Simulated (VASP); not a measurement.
# CaMg (P-3m1) in VASP: a series of runs

Runs on CaMg. Level: PBEsol. Tasks: single point.

Everything below comes from runs of VASP 6.6.1. Logs are shortened: lines on timing, memory, paths and dates and some standing lists are left out, and cuts for length are marked.

### 1 The cell of the first run

The structure is trigonal, space group P-3m1 (No. 164). The conventional cell has a = 3.843 Å, b = 3.843 Å, c = 11.640 Å, α = 90.00°, β = 90.00°, γ = 120.00°. Within 4.9 Å of Ca (site symmetry 3m) lie 9 Ca at 3.70 to 3.84 Å and 3 Mg at 3.85 Å. Within 4.3 Å of Mg (site symmetry 3m) lie 9 Mg at 3.26 to 3.84 Å and 3 Ca at 3.85 Å.

### 2 Single point, PBEsol (strained)

INCAR

```
  PREC = Accurate
  ENCUT = 520
  EDIFF = 1E-6
  ISMEAR = 0
  SIGMA = 0.1
  LREAL = False
  LASPH = True
  NELM = 100
  ALGO = Normal
  ISIF = 2
  LWAVE = False
  LCHARG = True
  GGA = PS
  LELF = True
  LVHAR = True
  NBANDS = 20
```

KPOINTS

```
regular mesh
0
Gamma
  15 15 4
```

POSCAR

```
CaMg
1.0
    3.8433305963      0.0000000000      0.0000000000
   -1.9216652981      3.3284219315      0.0000000000
    0.0000000000      0.0000000000     11.6396197652
Ca Mg
2 2
Direct
    0.6666666700      0.3333333300      0.6271448278
    0.3333333300      0.6666666700      0.3728551722
    0.3333333300      0.6666666700      0.8973668290
    0.6666666700      0.3333333300      0.1026331710
```

Potentials or basis: VASP PAW PBE potentials, release 64 (Ca_sv, Mg).

Launch:

```
$ cat potpaw_PBE.64/Ca_sv/POTCAR potpaw_PBE.64/Mg/POTCAR > POTCAR
$ mpirun -np 1 vasp_std > vasp.out
```

OUTCAR:

```text
PREC = Accurate
   ENCUT = 520
   EDIFF = 1E-6
   ISMEAR = 0
   LREAL = False
   LASPH = True
   NELM = 100
   ISIF = 2
   GGA = PS

 ion  position               nearest neighbor table
   1  0.667  0.333  0.627-
   2  0.333  0.667  0.373-
   3  0.333  0.667  0.897-   4 3.26   4 3.26   4 3.26
   4  0.667  0.333  0.103-   3 3.26   3 3.26   3 3.26

  LATTYP: Found a hexagonal cell.
 ALAT       =     3.8433305963
 C/A-ratio  =     3.0285242119

  Lattice vectors:

 A1 = (   3.8433305963,   0.0000000000,   0.0000000000)
 A2 = (  -1.9216652981,   3.3284219315,   0.0000000000)
 A3 = (   0.0000000000,   0.0000000000,  11.6396197652)

Analysis of symmetry for initial positions (statically):
=====================================================================
 Subroutine PRICEL returns:
 Original cell was already a primitive cell.

 Routine SETGRP: Setting up the symmetry group for a
 hexagonal supercell.

 Subroutine GETGRP returns: Found 12 space group operations
 (whereof 12 operations were pure point group operations)
 out of a pool of 24 trial point group operations.

The static configuration has the point symmetry D_3d.

Analysis of symmetry for dynamics (positions and initial velocities):
=====================================================================
 Subroutine PRICEL returns:
 Original cell was already a primitive cell.

 Routine SETGRP: Setting up the symmetry group for a
 hexagonal supercell.

 Subroutine GETGRP returns: Found 12 space group operations
 (whereof 12 operations were pure point group operations)
 out of a pool of 24 trial point group operations.

The dynamic configuration has the point symmetry D_3d.

 Subroutine INISYM returns: Found 12 space group operations
 (whereof 12 operations are pure point group operations),
 and found     1 'primitive' translations

----------------------------------------------------------------------------------------

                                     Primitive cell

  volume of cell :     148.8966

  direct lattice vectors                    reciprocal lattice vectors
     3.843330596  0.000000000  0.000000000     0.260190992  0.150221339  0.000000000
    -1.921665298  3.328421931  0.000000000     0.000000000  0.300442678  0.000000000
     0.000000000  0.000000000 11.639619765     0.000000000  0.000000000  0.085913459

  length of vectors
     3.843330596  3.843330596 11.639619765     0.300442678  0.300442678  0.085913459

  position of ions in fractional coordinates (direct lattice)
     0.666666670  0.333333330  0.627144828
     0.333333330  0.666666670  0.372855172
     0.333333330  0.666666670  0.897366829
     0.666666670  0.333333330  0.102633171

  ion indices of the primitive-cell ions
   primitive index   ion index
                 1           1
                 2           2
                 3           3
                 4           4

----------------------------------------------------------------------------------------

 KPOINTS: regular mesh

Automatic generation of k-mesh.
 Grid dimensions read from file:
 generate k-points for:   15   15    4

 Generating k-lattice:

  Cartesian coordinates                     Fractional coordinates (reciprocal lattice)
     0.017346066  0.010014756  0.000000000     0.066666667 -0.000000000  0.000000000
     0.000000000  0.020029512  0.000000000     0.000000000  0.066666667  0.000000000
     0.000000000  0.000000000  0.021478365     0.000000000  0.000000000  0.250000000

  Length of vectors
     0.020029512  0.020029512  0.021478365

  Shift w.r.t. Gamma in fractional coordinates (k-lattice)
     0.000000000  0.000000000  0.000000000

 Subroutine IBZKPT returns following result:
 ===========================================

 Found    100 irreducible k-points:

 Following reciprocal coordinates:
            Coordinates               Weight
  0.000000  0.000000  0.000000      1.000000
  0.066667 -0.000000  0.000000      6.000000
  0.133333  0.000000  0.000000      6.000000
  0.200000  0.000000  0.000000      6.000000
  0.266667  0.000000  0.000000      6.000000
  0.333333  0.000000  0.000000      6.000000
[... 16 lines left out ...]
  0.333333  0.200000  0.000000     12.000000
  0.400000  0.200000  0.000000      6.000000
 [... further k-points ...]
   k-points           NKPTS =    100   k-points in BZ     NKDIM =    100   number of bands    NBANDS=     20
   number of dos      NEDOS =    301   number of ions     NIONS =      4
   total plane-waves  NPLWV =  81000
   dimension x,y,z NGX =    30 NGY =   30 NGZ =   90
   dimension x,y,z NGXF=    60 NGYF=   60 NGZF=  180
   ions per type =               2   2
   NGX,Y,Z   is equivalent  to a cutoff of  12.98, 12.98, 12.85 a.u.
   NGXF,Y,Z  is equivalent  to a cutoff of  25.95, 25.95, 25.71 a.u.
 SYSTEM =  unknown system
   PREC   = accura    normal or accurate (medium, high low for compatibility)
   ISTART =      0    job   : 0-new  1-cont  2-samecut
   ICHARG =      2    charge: 1-file 2-atom 10-const
   ISPIN  =      1    spin polarized calculation?
   LNONCOLLINEAR =      F non collinear calculations
   LSORBIT =      F    spin-orbit coupling
   LASPH  =      T    aspherical Exc in radial PAW
   ENCUT  =  520.0 eV  38.22 Ry    6.18 a.u.   7.15  7.15 21.64*2*pi/ulx,y,z
   NELM   =    100;   NELMIN=  2; NELMDL= -5     # of ELM steps
   EDIFF  = 0.1E-05   stopping-criterion for ELM
   LREAL  =      F    real-space projection
[... 7 lines left out ...]
   TEBEG  =    0.0;   TEEND  =   0.0 temperature during run
   PSTRESS=    0.0 pullay stress
   NELECT =      24.0000    total number of electrons
   NUPDOWN=      -1.0000    fix difference up-down
   EMIN   =  10.00;   EMAX   =-10.00  energy-range for DOS
   EFERMI =   0.00;   METHOD = LEGACY
   ISMEAR =     0;   SIGMA  =   0.10  broadening in eV -4-tet -1-fermi 0-gaus
   EFERMI_NEDOS =   21; number of points for ismear=-14 and -15
   IALGO  =     38    algorithm
   IMIX   =      4    mixing-type and parameters
     AMIX     =   0.40;   BMIX     =  1.00
     AMIX_MAG =   1.60;   BMIX_MAG =  1.00
  volume/ion in A,a.u.               =      37.22       251.20
  Fermi-wavevector in a.u.,A,eV,Ry     =   0.890944  1.683640 10.800042  0.793781
  Thomas-Fermi vector in A             =   2.012700
   LORBIT       =      0    0 simple, 1 ext, 2 COOP (PROOUT), +10 PAW based schemes
   GGA     = PS    functional components
   LHFCALC =     F    Hartree Fock is set to
   AEXX    =    0.0000 exact exchange contribution
   IVDW    =     0    specifies the selected vdW correction
   LEPSILON=     F    determine dielectric tensor
   LRPA    =     F    only Hartree local field effects (RPA)
 non-spin polarized calculation
 Gauss-broadening in eV      SIGMA  =   0.10
  energy-cutoff  :      520.00
  volume of cell :      148.90
 maximum number of plane-waves:      4050
 NGX is ok and might be reduce to    30
   NGX = 15   NGY = 15   NGZ = 43

 number of electron      24.0000004 magnetization

 Free energy of the ion-electron system (eV)
  ---------------------------------------------------
  ext. energy  EPLUGINS =         0.00000000
  ---------------------------------------------------
  free energy    TOTEN  =        -7.08116396 eV

  energy without entropy =       -7.06124618  energy(sigma->0) =       -7.07120507

 E-fermi :   1.4870     XC(G=0):  -7.6738

 val. band max:        1.4791095068   @ k =   0.4000   0.2000   0.0000
 cond. band min:       1.4877491019   @ k =   0.2000   0.0000   0.0000
 fundamental gap:      0.0086395950
 Fermi energy:         1.4869613003

 k-point     1 :       0.0000    0.0000    0.0000
  band No.  band energies     occupation
      1     -40.2648      2.00000
      2     -40.2503      2.00000
      3     -21.3878      2.00000
      4     -21.2725      2.00000
      5     -21.2725      2.00000
      6     -21.2701      2.00000
[... 12 lines left out ...]
     19       4.5906      0.00000
     20       4.9033      0.00000

 k-point     2 :       0.0667   -0.0000    0.0000
  band No.  band energies     occupation
      1     -40.2642      2.00000
      2     -40.2500      2.00000
      3     -21.3863      2.00000
      4     -21.2824      2.00000
      5     -21.2741      2.00000
      6     -21.2661      2.00000
[... 12 lines left out ...]
     19       4.5419      0.00000
     20       4.8706      0.00000

 k-point     3 :       0.1333    0.0000    0.0000
  band No.  band energies     occupation
      1     -40.2623      2.00000
      2     -40.2490      2.00000
      3     -21.3823      2.00000
      4     -21.3005      2.00000
      5     -21.2788      2.00000
      6     -21.2735      2.00000
[... 12 lines left out ...]
     19       4.3687      0.00000
     20       4.8026      0.00000

 k-point     4 :       0.2000    0.0000    0.0000
  band No.  band energies     occupation
      1     -40.2596      2.00000
      2     -40.2475      2.00000
      3     -21.3773      2.00000
      4     -21.3245      2.00000
      5     -21.2934      2.00000
      6     -21.2855      2.00000
[... 12 lines left out ...]
     19       4.3558      0.00000
     20       4.7868      0.00000

 k-point     5 :       0.2667    0.0000    0.0000
  band No.  band energies     occupation
      1     -40.2563      2.00000
      2     -40.2460      2.00000
      3     -21.3752      2.00000
      4     -21.3510      2.00000
      5     -21.3118      2.00000
      6     -21.2930      2.00000
[... 12 lines left out ...]
     19       4.2789      0.00000
     20       4.6276      0.00000
[... 353 lines left out ...]
      6     -21.2983      2.00000
[... 12 lines left out ...]
     19       3.8770      0.00000
     20       4.2181      0.00000

 k-point    22 :       0.2667    0.2000    0.0000
  band No.  band energies     occupation
      1     -40.2494      2.00000
      2     -40.2437      2.00000
      3     -21.3863      2.00000
      4     -21.3768      2.00000
      5     -21.3358      2.00000
      6     -21.3055      2.00000
[... 12 lines left out ...]
     19       3.7163      0.00000
     20       4.1861      0.00000

 k-point    23 :       0.3333    0.2000    0.0000
  band No.  band energies     occupation
      1     -40.2473      2.00000
      2     -40.2434      2.00000
      3     -21.3929      2.00000
      4     -21.3826      2.00000
      5     -21.3393      2.00000
      6     -21.3141      2.00000
[... 12 lines left out ...]
     19       3.8167      0.00000
     20       4.1585      0.00000

 k-point    24 :       0.4000    0.2000    0.0000
  band No.  band energies     occupation
      1     -40.2465      2.00000
      2     -40.2435      2.00000
      3     -21.3955      2.00000
      4     -21.3843      2.00000
      5     -21.3409      2.00000
      6     -21.3173      2.00000
[... 12 lines left out ...]
     19       3.9194      0.00000
     20       4.1050      0.00000

 [... further k-points ...]
[... 5 lines left out ...]
  --------------------------------------------------------------------------------------
  -------------------------------------------------------------------------------------
  Total       -2.3201726     -2.3201726     -2.0716017     -0.0000000     -0.0000000      0.0000000
  in kB      -24.9658271    -24.9658271    -22.2911221     -0.0000000     -0.0000000      0.0000000
  external PRESSURE =     -24.0742588 kB  Pullay stress =       0.0000000 kB

 VOLUME and BASIS-vectors are now :
 -----------------------------------------------------------------------------
  energy-cutoff  :      520.00
  volume of cell :      148.90
      direct lattice vectors                 reciprocal lattice vectors
     3.843330596  0.000000000  0.000000000     0.260190992  0.150221339  0.000000000
    -1.921665298  3.328421931  0.000000000     0.000000000  0.300442678  0.000000000
     0.000000000  0.000000000 11.639619765     0.000000000  0.000000000  0.085913459

 POSITION                                       TOTAL-FORCE (eV/Angst)
 -----------------------------------------------------------------------------------
      1.92167      1.10947      7.29973        -0.000000      0.000000      0.587844
     -0.00000      2.21895      4.33989         0.000000     -0.000000     -0.587844
     -0.00000      2.21895     10.44501         0.000000      0.000000     -0.220126
      1.92167      1.10947      1.19461         0.000000     -0.000000      0.220126
 -----------------------------------------------------------------------------------
    total drift:                               -0.000000      0.000000      0.000000

  FREE ENERGIE OF THE ION-ELECTRON SYSTEM (eV)
  ---------------------------------------------------
  free  energy   TOTEN  =        -7.0811639582 eV

  energy  without entropy=       -7.0612461761  energy(sigma->0) =       -7.07120507
```

Run time: 3.2 min. Hardware: 1 thread of Intel Xeon Platinum 8488C (Sapphire Rapids), shared host; peak memory 0.46 GiB.

Results:

```yaml
Free_energy: -7.0812 eV
Pressure: -2.4 GPa
Largest_force: 0.588 eV/Å
Band_gap_on_the_k_mesh: zero (bands 12 and 13 overlap by 0.58 eV)
```

Forces in eV/Å, atoms in the order of the input:
```
Ca   0.000  0.000  0.588
Ca   0.000  0.000 -0.588
Mg   0.000  0.000 -0.220
Mg   0.000  0.000  0.220
```

Stress tensor (GPa, compression positive):
```
-2.50  0.00  0.00
 0.00 -2.50  0.00
 0.00  0.00 -2.23
```

Levels at points of the mesh, in eV from the Fermi level:
| k point | band 9 | band 10 | band 11 | band 12 | band 13 | band 14 | band 15 | band 16 |
| --- | --- | --- | --- | --- | --- | --- | --- | --- |
| (0.00, 0.00, 0.00) | -5.08 | -3.46 | -3.36 | -0.75 | -0.23 | 2.06 | 2.36 | 2.36 |
| (0.00, 0.00, 0.50) | -5.03 | -3.99 | -2.16 | -2.06 | 0.60 | 1.73 | 2.36 | 2.36 |

Caveat: the cell differs from its parent crystal (strained); the PAW data sets were made with another functional, which shifts forces and pressure a little.

### 3 Single point, PBEsol (strained)

INCAR

```
SYSTEM = CaMg
  ALGO = Normal
  EDIFF = 1E-6
  ENCUT = 520
  GGA = PS
  ISIF = 2
  ISMEAR = 0
  LASPH = .True.
  LCHARG = .False.
  LREAL = .False.
  LWAVE = .False.
  NBANDS = 20
  NELM = 100
  PREC = Accurate
  SIGMA = 0.1
```

KPOINTS

```
k-points
0
Gamma
  15 15 4
  0 0 0
```

POSCAR

```
CaMg
1.0
    3.5099185213      0.0000000000      0.0000000000
   -1.7549592607      3.0396786047      0.0000000000
    0.0000000000      0.0000000000     11.1104740039
Ca Mg
2 2
Direct
    0.6666666700      0.3333333300      0.6361186776
    0.3333333300      0.6666666700      0.3638813224
    0.3333333300      0.6666666700      0.8845589128
    0.6666666700      0.3333333300      0.1154410872
```

Potentials or basis: VASP PAW PBE potentials, release 64 (Ca_sv, Mg).

Launch:

```
$ cat potpaw_PBE.64/Ca_sv/POTCAR potpaw_PBE.64/Mg/POTCAR > POTCAR
$ mpirun -np 1 vasp_std > vasp.out
```

Run time: 2.3 min. Hardware: 1 thread of Intel Xeon Platinum 8488C (Sapphire Rapids), shared host; peak memory 0.4 GiB.

The run converged. Its results:

```yaml
Free_energy: -7.3521 eV
Pressure: 1.5 GPa
Largest_force: 0.253 eV/Å
Band_gap_on_the_k_mesh: zero (bands 12 and 13 overlap by 0.71 eV)
```

Forces in eV/Å, atoms in the order of the input:
```
Ca   0.000  0.000  0.253
Ca   0.000  0.000 -0.253
Mg   0.000  0.000  0.159
Mg   0.000  0.000 -0.159
```

Stress tensor (GPa, compression positive):
```
1.67 0.00 0.00
0.00 1.67 0.00
0.00 0.00 1.27
```

Levels at points of the mesh, in eV from the Fermi level:
```csv
k point,band 8,band 9,band 10,band 11,band 12,band 13,band 14,band 15,band 16,band 17
"(0.00, 0.00, 0.00)",-22.16,-5.63,-4.04,-3.68,-0.96,-0.41,1.80,2.74,2.74,2.90
"(0.00, 0.00, 0.50)",-22.16,-5.56,-4.55,-2.43,-2.39,0.52,1.41,2.74,2.74,2.90
```

Caveat: the cell differs from its parent crystal (strained); the PAW data sets were made with another functional, which shifts forces and pressure a little.

(Part 1 of 2 ends here.)
